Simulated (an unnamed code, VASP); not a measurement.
# Li3BrO: VASP beside the unnamed code, part 2 of 2

One calculation is typed for both programs; each brings its own data sets and cutoff. How far apart do they land?

VASP 6.6.1 and the unnamed code.

So far. Step 2 (unnamed code: single point, PBE-EpsX with an exact-exchange …): The run ends at a pressure of -0.24 GPa.

**4. Differences**

Known differences besides the potentials themselves: exact exchange at q = 0 is treated differently, which shows on coarse meshes; VASP keeps PBE cores, the unnamed code makes them for the functional; the cutoff is 420 eV in the unnamed code and 530 eV in VASP; VASP takes a coarser grid for exact exchange (PRECFOCK = Fast). Total energies have different zeros and are not compared.

The two programs side by side:

```
              quantity  unnamed  VASP  difference
gap on the k mesh (eV)   6.789  6.794      -0.005
```

A gap on the mesh is an upper bound, since the band edges may lie between its points.

**5. VASP: single point, PBE0**

A single point gives forces, pressure and levels at one fixed geometry, so differences don't come from the geometry; what else differs is listed under the comparison.

The run reads the wave functions of an earlier VASP run, which isn't shown here.

INCAR

```
SYSTEM = Li3BrO
PREC = Accurate
ENCUT = 530
EDIFF = 1E-08
NELM = 100
ISMEAR = 0
SIGMA = 0.01
LREAL = .FALSE.
ALGO = Normal
LHFCALC = .TRUE.
AEXX = 0.25
GGA = PE
LASPH = .TRUE.
NBANDS = 17
PRECFOCK = Fast
LORBIT = 11
LWAVE = .TRUE.
LCHARG = .FALSE.
KPAR = 4
```

POSCAR

```
Li3BrO
1.0
    3.9486430000      0.0000000000      0.0000000000
    0.0000000000      3.9486430000      0.0000000000
    0.0000000000      0.0000000000      3.9486430000
Br O Li
1 1 3
Direct
    0.5000000000      0.5000000000      0.5000000000
    0.0000000000      0.0000000000      0.0000000000
    0.5000000000      0.0000000000      0.0000000000
    0.0000000000      0.0000000000      0.5000000000
    0.0000000000      0.5000000000      0.0000000000
```

KPOINTS

```
Automatic mesh
0
Gamma
4 4 4
0 0 0
```

PAW data sets: Br, O and Li_sv (PBE family, release 64).

The WAVECAR or CHGCAR of an earlier step is read.

The run is started by

```bash
$ mpirun -np 4 vasp_std
```

Numbers of over 12 decimals in the logs are rounded to 6 here.

What it wrote:

```text
[... set-up lines as in an earlier step ...]
 entering main loop
       N       E                     dE             d eps       ncg     rms          rms(c)
DAV:   1    -0.255897622716E+02   -0.25590E+02   -0.18936E+00   484   0.104E+01    0.147E+00
DAV:   2    -0.255936539154E+02   -0.38916E-02   -0.13875E-01   408   0.308E+00    0.106E+00
DAV:   3    -0.255880365917E+02    0.56173E-02   -0.36190E-02   405   0.117E+00    0.640E-01
DAV:   4    -0.255866196950E+02    0.14169E-02   -0.22787E-03   483   0.362E-01    0.368E-01
[...]
DAV:  15    -0.255856356778E+02   -0.35977E-07   -0.88616E-09   234   0.100E-03    0.102E-03
DAV:  16    -0.255856356975E+02   -0.19716E-07   -0.39452E-09   226   0.685E-04    0.622E-04
DAV:  17    -0.255856357069E+02   -0.94014E-08   -0.19971E-09   216   0.467E-04
   1 F= -.25585636E+02 E0= -.25585636E+02  d E =-.370532E-23
 writing wavefunctions
```

OUTCAR, selected parts (step 5):

```text
 POSITION                                       TOTAL-FORCE (eV/Angst)
 -----------------------------------------------------------------------------------
      1.97432      1.97432      1.97432         0.000000      0.000000      0.000000
      0.00000      0.00000      0.00000         0.000000      0.000000      0.000000
      1.97432      0.00000      0.00000         0.000000      0.000000      0.000000
      0.00000      0.00000      1.97432         0.000000      0.000000      0.000000
      0.00000      1.97432      0.00000         0.000000      0.000000      0.000000
 -----------------------------------------------------------------------------------
    total drift:                               -0.000000     -0.000000     -0.000000

  FREE ENERGIE OF THE ION-ELECTRON SYSTEM (eV)
  ---------------------------------------------------
  free  energy   TOTEN  =       -25.5856357069 eV

  energy  without entropy=      -25.5856357069  energy(sigma->0) =      -25.58563571

[... 2 parts as in an earlier step ...]

[... 1 further part left out ...]
[key lines of the parts left out:]
E-fermi :   0.6724
```

**6. The unnamed code: single point, PBE0**

The same cell, functional, mesh and smearing now go to the unnamed code, which takes its cutoff from its data sets.

input.yaml

```yaml
crystal:
  lattice:
    - [3.948643, 0.0, 0.0]
    - [0.0, 3.948643, 0.0]
    - [0.0, 0.0, 3.948643]
  atoms:
    - { symbol: Br, position: [0.5, 0.5, 0.5] }
    - { symbol: O, position: [0.0, 0.0, 0.0] }
    - { symbol: Li, position: [0.5, 0.0, 0.0] }
    - { symbol: Li, position: [0.0, 0.0, 0.5] }
    - { symbol: Li, position: [0.0, 0.5, 0.0] }
hamiltonian:
  xc: pbe0
  pseudopotentials: { kind: paw }
kpoints:
  mp_grid: { grid: [4, 4, 4] }
scf:
  occupations: { method: gaussian, width: 0.01 }
  n_extra_bands: 5
output:
  forces: true
  stress: true
  eigenvalues: true
  write_density: true
  write_potential: true
  elf: true
  volumetric_format: npy
```

The run is started by

```bash
$ dft run input.yaml --threads 4 --pin off --max-ram 9216MiB --backend cpu --events-out ev --progress --plain --runs-dir out
```

What it wrote:

```text
[...]
Crystal: 5 atoms, lattice volume = 61.566 Å³
Basis set: ecut = 420 eV, 1213 PW (Γ), exchange–correlation on 54×54×54 points (8 copies of the dense FFT grid, shifted against one another)
Bands: 16, of which v1, the nominal top of the filled ones, is band 11 counted from 1 (10 counted from 0)
Symmetry: 48 space group operations
[...]
k-points: 10 of 64
[...]
--- Band table (eV; the first three rows and the last of 10) ---
  k-point 0: bands = [... 7 lower, -0.6051, 2.0323, 2.0323, 2.0323, 9.2458, 10.7628, 10.7628, 16.5512, ... 1 higher]
  k-point 1: bands = [... 7 lower, -0.2537, 1.5091, 1.6931, 1.6931, 10.1139, 10.5254, 12.6408, 13.9589, ... 1 higher]
  k-point 2: bands = [... 7 lower, 0.3884, 1.0525, 1.0525, 1.2384, 10.3122, 10.9054, 13.1055, 13.1055, ... 1 higher]
  k-point 9: bands = [... 7 lower, -1.2915, 1.3863, 1.3863, 1.3863, 12.8635, 12.8635, 12.8635, 14.3255, ... 1 higher]
[key lines of the parts left out:]
Free energy (F): -3972.802505 eV
Fermi energy:    5.729073 eV
P = ⅓ Tr σ = -0.1076 GPa (-1.076 kbar)
```

The job ended after 8.4 s (4 threads of Arm Neoverse V1, shared host; peak memory 0.88 GiB; 27 s of CPU time).

The run ends at a pressure of -0.11 GPa.

**7. Comparison**

Compared:

```
              quantity  unnamed  VASP  difference
gap on the k mesh (eV)   6.611  6.615      -0.004
```

A gap on the mesh is an upper bound, since the band edges may lie between its points.

**8. What came out**

| Item | Value |
| --- | --- |
| difference in gap on the k mesh (single point, PBE-EpsX with an exact-exchange share of 0.27) | -0.0048 eV |
| difference in gap on the k mesh (single point, PBE0) | -0.0036 eV |

In words: The difference in gap on the k mesh is -0.0048 eV (single point, PBE-EpsX with an exact-exchange share of 0.27), within the 0.08 eV picked in this series as the mark of a large difference. Such differences can come from data sets, numerical settings and the points named under the comparisons, not from the functional's error against experiment.

[Lines on the potential files, build, host, timing and source positions are cut from VASP's logs without a mark.]

[Logs are printed without paths, hosts, clocks, repeated set-up lines and the standing remarks that a program may print on its own settings, such as how far it seeks lower states.]

[Hosts, paths, dates, database ids (printed as entryN), source tags and the programs' standing remarks are cut or masked in the printed files.]
